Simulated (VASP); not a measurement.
# Li3Pt (I4/mmm) in VASP: single point with r2SCAN

Aim: the single point of Li3Pt with r2SCAN.

All numbers are computed with VASP 6.6.1; they aren't measurements. Logs are shortened: lines on timing, memory, paths and dates and some standing lists are left out, and cuts for length are marked.

## (1) The cell of the first run

Symmetry: I4/mmm, No. 139, tetragonal system. The conventional cell has a = 3.929 Å, b = 3.929 Å, c = 7.281 Å, α = 90.00°, β = 90.00°, γ = 90.00°. Li (site symmetry -4m2) has 8 Li at 2.68 to 2.78 Å and 4 Pt at 2.68 Å within 3.5 Å. Li (site symmetry 4/mmm) has 8 Li at 2.68 Å and 4 Pt at 2.78 Å within 3.5 Å. Pt (site symmetry 4/mmm) has 12 Li at 2.68 to 2.78 Å within 3.5 Å.

## (2) Single point, r2SCAN

Input file POSCAR:

```
Li3Pt
1.0
   -1.9642750000      1.9642750000      3.6402980000
    1.9642750000     -1.9642750000      3.6402980000
    1.9642750000      1.9642750000     -3.6402980000
Li Pt
3 1
Direct
    0.7500000000      0.2500000000      0.5000000000
    0.2500000000      0.7500000000      0.5000000000
    0.5000000000      0.5000000000      0.0000000000
    0.0000000000      0.0000000000      0.0000000000
```

Input file INCAR.step1:

```
PREC = Accurate ; ENCUT = 520
ISMEAR = -1 ; SIGMA = 0.1
LREAL = False ; LASPH = True
NELM = 100 ; NBANDS = 18
GGA = PE ; ALGO = Normal
EDIFF = 1E-4 ; LWAVE = True
LCHARG = False
```

Input file INCAR.step2:

```
PREC = Accurate ; ENCUT = 520
EDIFF = 1E-6 ; ISMEAR = -1
SIGMA = 0.1 ; LREAL = False
LASPH = True ; NELM = 100
ALGO = Normal ; ISIF = 2
LWAVE = False ; LCHARG = False
METAGGA = R2SCAN ; LMIXTAU = True
NBANDS = 18 ; ISTART = 1
```

Input file KPOINTS:

```
regular mesh
0
Gamma
  9 9 9
```

Potentials or basis: VASP PAW PBE potentials, release 64 (Li_sv, Pt).

The run is started by

```
> cat potpaw_PBE.64/Li_sv/POTCAR potpaw_PBE.64/Pt/POTCAR > POTCAR
> cp INCAR.step1 INCAR
> mpirun -np 1 vasp_std > vasp.out
> cp INCAR.step2 INCAR
> mpirun -np 1 vasp_std > vasp.out
```

OUTCAR:

```text
PREC = Accurate
   ENCUT = 520
   EDIFF = 1E-6
   ISMEAR = -1
   LREAL = False
   LASPH = True
   NELM = 100
   ISIF = 2
   METAGGA = R2SCAN
   ISTART = 1

 ion  position               nearest neighbor table
   1  0.750  0.250  0.500-   4 2.68   4 2.68   4 2.68   4 2.68
   2  0.250  0.750  0.500-   4 2.68   4 2.68   4 2.68   4 2.68
   3  0.500  0.500  0.000-   4 2.78   4 2.78   4 2.78   4 2.78
   4  0.000  0.000  0.000-   1 2.68   2 2.68   1 2.68   2 2.68   1 2.68   2 2.68   1 2.68   2 2.68
                             3 2.78   3 2.78   3 2.78   3 2.78

  LATTYP: Found a body centered tetragonal cell.
 ALAT       =     3.9285500000
 C/A-ratio  =     1.8532527268

  Lattice vectors:

 A1 = (  -1.9642750000,   1.9642750000,   3.6402980000)
 A2 = (   1.9642750000,  -1.9642750000,   3.6402980000)
 A3 = (   1.9642750000,   1.9642750000,  -3.6402980000)

Analysis of symmetry for initial positions (statically):
=====================================================================
 Subroutine PRICEL returns:
 Original cell was already a primitive cell.

 Routine SETGRP: Setting up the symmetry group for a
 body centered tetragonal supercell.

 Subroutine GETGRP returns: Found 16 space group operations
 (whereof 16 operations were pure point group operations)
 out of a pool of 16 trial point group operations.

The static configuration has the point symmetry D_4h.

Analysis of symmetry for dynamics (positions and initial velocities):
=====================================================================
 Subroutine PRICEL returns:
 Original cell was already a primitive cell.

 Routine SETGRP: Setting up the symmetry group for a
 body centered tetragonal supercell.

 Subroutine GETGRP returns: Found 16 space group operations
 (whereof 16 operations were pure point group operations)
 out of a pool of 16 trial point group operations.

The dynamic configuration has the point symmetry D_4h.

 Subroutine INISYM returns: Found 16 space group operations
 (whereof 16 operations are pure point group operations),
 and found     1 'primitive' translations

----------------------------------------------------------------------------------------

                                     Primitive cell

  volume of cell :      56.1826

  direct lattice vectors                    reciprocal lattice vectors
    -1.964275000  1.964275000  3.640298000     0.000000000  0.254546843  0.137351393
     1.964275000 -1.964275000  3.640298000     0.254546843  0.000000000  0.137351393
     1.964275000  1.964275000 -3.640298000     0.254546843  0.254546843  0.000000000

  length of vectors
     4.579139884  4.579139884  4.579139884     0.289239521  0.289239521  0.359983598

  position of ions in fractional coordinates (direct lattice)
     0.750000000  0.250000000  0.500000000
     0.250000000  0.750000000  0.500000000
     0.500000000  0.500000000  0.000000000
     0.000000000  0.000000000  0.000000000

  ion indices of the primitive-cell ions
   primitive index   ion index
                 1           1
                 2           2
                 3           3
                 4           4

----------------------------------------------------------------------------------------

 KPOINTS: regular mesh

Automatic generation of k-mesh.
 Grid dimensions read from file:
 generate k-points for:    9    9    9

 Generating k-lattice:

  Cartesian coordinates                     Fractional coordinates (reciprocal lattice)
     0.000000000  0.028282983  0.015261266     0.111111111 -0.000000000  0.000000000
     0.028282983  0.000000000  0.015261266    -0.000000000  0.111111111  0.000000000
     0.028282983  0.028282983  0.000000000     0.000000000  0.000000000  0.111111111

  Length of vectors
     0.032137725  0.032137725  0.039998178

  Shift w.r.t. Gamma in fractional coordinates (k-lattice)
     0.000000000  0.000000000  0.000000000

 Subroutine IBZKPT returns following result:
 ===========================================

 Found     75 irreducible k-points:

 Following reciprocal coordinates:
            Coordinates               Weight
  0.000000  0.000000  0.000000      1.000000
  0.111111 -0.000000  0.000000      8.000000
  0.222222 -0.000000  0.000000      8.000000
  0.333333  0.000000  0.000000      8.000000
  0.444444 -0.000000  0.000000      8.000000
  0.111111  0.111111  0.000000      8.000000
[... 16 lines left out ...]
 -0.333333  0.333333  0.000000      4.000000
  0.444444  0.444444  0.000000      8.000000
 [... further k-points ...]
   k-points           NKPTS =     75   k-points in BZ     NKDIM =     75   number of bands    NBANDS=     18
   number of dos      NEDOS =    301   number of ions     NIONS =      4
   total plane-waves  NPLWV =  46656
   dimension x,y,z NGX =    36 NGY =   36 NGZ =   36
   dimension x,y,z NGXF=    72 NGYF=   72 NGZF=   72
   ions per type =               3   1
   NGX,Y,Z   is equivalent  to a cutoff of  13.07, 13.07, 13.07 a.u.
   NGXF,Y,Z  is equivalent  to a cutoff of  26.14, 26.14, 26.14 a.u.
 SYSTEM =  unknown system
   PREC   = accura    normal or accurate (medium, high low for compatibility)
   ISTART =      1    job   : 0-new  1-cont  2-samecut
   ICHARG =      0    charge: 1-file 2-atom 10-const
   ISPIN  =      1    spin polarized calculation?
   LNONCOLLINEAR =      F non collinear calculations
   LSORBIT =      F    spin-orbit coupling
   LASPH  =      T    aspherical Exc in radial PAW
   ENCUT  =  520.0 eV  38.22 Ry    6.18 a.u.   8.51  8.51  8.51*2*pi/ulx,y,z
   NELM   =    100;   NELMIN=  2; NELMDL=  0     # of ELM steps
   EDIFF  = 0.1E-05   stopping-criterion for ELM
   LREAL  =      F    real-space projection
   EDIFFG = 0.1E-04   stopping-criterion for IOM
   NSW    =      0    number of steps for IOM
   IBRION =     -1    ionic relax: 0-MD 1-quasi-New 2-CG
   NFREE  =      0    steps in history (QN), initial steepest desc. (CG)
   ISIF   =      2    stress and relaxation
   ISYM   =      2    0-nonsym 1-usesym 2-fastsym
   POTIM  = 0.5000    time-step for ionic-motion
   TEBEG  =    0.0;   TEEND  =   0.0 temperature during run
   PSTRESS=    0.0 pullay stress
   NELECT =      19.0000    total number of electrons
   NUPDOWN=      -1.0000    fix difference up-down
   EMIN   =  10.00;   EMAX   =-10.00  energy-range for DOS
   EFERMI =   0.00;   METHOD = LEGACY
   ISMEAR =    -1;   SIGMA  =   0.10  broadening in eV -4-tet -1-fermi 0-gaus
   EFERMI_NEDOS =   21; number of points for ismear=-14 and -15
   IALGO  =     38    algorithm
   IMIX   =      4    mixing-type and parameters
     AMIX     =   0.40;   BMIX     =  1.00
     AMIX_MAG =   1.60;   BMIX_MAG =  1.00
  volume/ion in A,a.u.               =      14.05        94.78
  Fermi-wavevector in a.u.,A,eV,Ry     =   1.140579  2.155383 17.700110  1.300921
  Thomas-Fermi vector in A             =   2.277281
   LORBIT       =      0    0 simple, 1 ext, 2 COOP (PROOUT), +10 PAW based schemes
   METAGGA = R2SCAN    functional components
   LHFCALC =     F    Hartree Fock is set to
   AEXX    =    0.0000 exact exchange contribution
   IVDW    =     0    specifies the selected vdW correction
   LEPSILON=     F    determine dielectric tensor
   LRPA    =     F    only Hartree local field effects (RPA)
 non-spin polarized calculation
  energy-cutoff  :      520.00
  volume of cell :       56.18
 maximum number of plane-waves:      1557
 NGX is ok and might be reduce to    36
   NGX = 17   NGY = 17   NGZ = 17

 number of electron      18.9999989 magnetization

 Free energy of the ion-electron system (eV)
  ---------------------------------------------------
  ext. energy  EPLUGINS =         0.00000000
  ---------------------------------------------------
  free energy    TOTEN  =       -60.36272126 eV

  energy without entropy =      -60.32506744  energy(sigma->0) =      -60.34389435

 E-fermi :   3.8480     XC(G=0): -10.1697

 val. band max:        3.8273529193   @ k =  -0.3333  -0.3333   0.2222
 cond. band min:       3.9090287870   @ k =   0.3333   0.3333   0.1111
 fundamental gap:      0.0816758677
 Fermi energy:         3.8479674960

 k-point     1 :       0.0000    0.0000    0.0000
  band No.  band energies     occupation
      1     -43.5416      2.00000
      2     -43.2991      2.00000
      3     -43.2664      2.00000
      4      -2.0138      2.00000
      5       0.8136      2.00000
      6       1.1792      2.00000
[... 10 lines left out ...]
     17      13.5330      0.00000
     18      15.4843      0.00000

 k-point     2 :       0.1111   -0.0000    0.0000
  band No.  band energies     occupation
      1     -43.5410      2.00000
      2     -43.2984      2.00000
      3     -43.2675      2.00000
      4      -1.8838      2.00000
      5       0.8555      2.00000
      6       1.1328      2.00000
[... 10 lines left out ...]
     17      14.0809      0.00000
     18      14.8047      0.00000

 k-point     3 :       0.2222   -0.0000    0.0000
  band No.  band energies     occupation
      1     -43.5395      2.00000
      2     -43.2961      2.00000
      3     -43.2707      2.00000
      4      -1.5166      2.00000
      5       0.9127      2.00000
      6       1.0323      2.00000
[... 10 lines left out ...]
     17      14.1832      0.00000
     18      15.1809      0.00000

 k-point     4 :       0.3333    0.0000    0.0000
  band No.  band energies     occupation
      1     -43.5379      2.00000
      2     -43.2923      2.00000
      3     -43.2755      2.00000
      4      -1.0101      2.00000
      5       0.7906      2.00000
      6       1.1768      2.00000
[... 375 lines left out ...]
      4       0.0018      2.00000
      5       1.0313      2.00000
      6       1.2313      2.00000
[... 10 lines left out ...]
     17      16.3771      0.00000
     18      18.0447      0.00000

 k-point    23 :      -0.3333    0.3333    0.0000
  band No.  band energies     occupation
      1     -43.5366      2.00000
      2     -43.2885      2.00000
      3     -43.2798      2.00000
      4      -0.3701      2.00000
      5       1.0729      2.00000
      6       1.2135      2.00000
[... 10 lines left out ...]
     17      17.0991      0.00000
     18      17.5799      0.00000

 k-point    24 :       0.4444    0.4444    0.0000
  band No.  band energies     occupation
      1     -43.5353      2.00000
      2     -43.2850      2.00000
      3     -43.2843      2.00000
      4       0.1941      2.00000
      5       1.0394      2.00000
      6       1.4481      2.00000
[... 10 lines left out ...]
     17      16.3183      0.00000
     18      18.4322      0.00000

 [... further k-points ...]

------------------------ aborting loop because EDIFF is reached ----------------------------------------

  FORCE on cell =-STRESS in cart. coord.  units (eV):
  Direction    XX          YY          ZZ          XY          YZ          ZX
  --------------------------------------------------------------------------------------
  -------------------------------------------------------------------------------------
  Total       -0.3705967     -0.3705967     -0.6871870      0.0000000     -0.0000000      0.0000000
  in kB      -10.5684328    -10.5684328    -19.5967481      0.0000000     -0.0000000      0.0000000
  external PRESSURE =     -13.5778712 kB  Pullay stress =       0.0000000 kB

 VOLUME and BASIS-vectors are now :
 -----------------------------------------------------------------------------
  energy-cutoff  :      520.00
  volume of cell :       56.18
      direct lattice vectors                 reciprocal lattice vectors
    -1.964275000  1.964275000  3.640298000     0.000000000  0.254546843  0.137351393
     1.964275000 -1.964275000  3.640298000     0.254546843  0.000000000  0.137351393
     1.964275000  1.964275000 -3.640298000     0.254546843  0.254546843  0.000000000

 POSITION                                       TOTAL-FORCE (eV/Angst)
 -----------------------------------------------------------------------------------
     -0.00000      1.96428      1.82015         0.000000     -0.000000     -0.000000
      1.96428     -0.00000      1.82015        -0.000000     -0.000000      0.000000
      0.00000      0.00000      3.64030         0.000000      0.000000      0.000000
      0.00000      0.00000      0.00000         0.000000      0.000000      0.000000
 -----------------------------------------------------------------------------------
    total drift:                                0.000000      0.000000      0.000000

  FREE ENERGIE OF THE ION-ELECTRON SYSTEM (eV)
  ---------------------------------------------------
  free  energy   TOTEN  =       -60.3627212576 eV

  energy  without entropy=      -60.3250674432  energy(sigma->0) =      -60.34389435
```

Wall time 15 min (1 thread of AMD EPYC 7R43 (Zen 3), shared host); peak memory 0.23 GiB.

Results:

```
Free energy            : -60.3627 eV
Band gap on the k mesh : zero (an odd number of electrons rules out a gap without spin polarisation)
```

Caveat: the cutoff is under 1.25 times the usual one of these potentials, so pressure, stress and relaxed cells hold a basis-set (Pulay) error; the PAW data sets were made with another functional, which shifts forces and pressure a little; spin-orbit coupling is left out, which moves the levels of the heavy elements.
